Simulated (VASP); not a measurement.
Here is a VASP 6.6.1 calculation.

File INCAR:

```
SYSTEM = GaTc
  PREC = Accurate
  ENCUT = 520
  EDIFF = 1E-7
  ISMEAR = 0
  SIGMA = 0.1
  LREAL = .False.
  LASPH = .True.
  NELM = 80
  ALGO = Normal
  ISIF = 2
  LWAVE = .False.
  LCHARG = .False.
  GGA = PS
  NBANDS = 20
```

Contents of KPOINTS:

```
Automatic mesh
0
Gamma
  7 7 4
  0 0 0
```

File POSCAR:

```
GaTc
1.0
    2.8588704400      0.0000000000      0.0000000000
   -1.4294352200      2.4758544300      0.0000000000
    0.0000000000      0.0000000000      4.0762936600
Ga Tc
1 1
Direct
    0.6666666667      0.3333333333      0.5000000000
    0.3333333333      0.6666666667      0.0000000000
```

Potentials or basis: VASP PAW PBE potentials, release 64 (Ga_d, Tc_pv).

Run with:

```console
$ cat potpaw_PBE.64/Ga_d/POTCAR potpaw_PBE.64/Tc_pv/POTCAR > POTCAR
$ mpirun -np 1 vasp_std > vasp.out
```

Predict the band gap on the k mesh.

zero (band 13 reaches 10.29 eV, above the bottom of band 14 at 9.42 eV).

What does it give for the pressure?

-3.2 GPa.

Stress tensor (GPa, compression positive):
```
-5.74  0.00  0.00
 0.00 -5.74  0.00
 0.00  0.00  1.83
```

Caveat: the k points lie up to 0.39 Å⁻¹ apart; the PAW data sets were made with another functional, which shifts forces and pressure a little.

Cost: the PBEsol single point behind this (2 atoms in its input) needed 12 s (wall time) on one MPI rank of AMD EPYC 7R13 (Zen 3). The host was shared, so the time is rough.
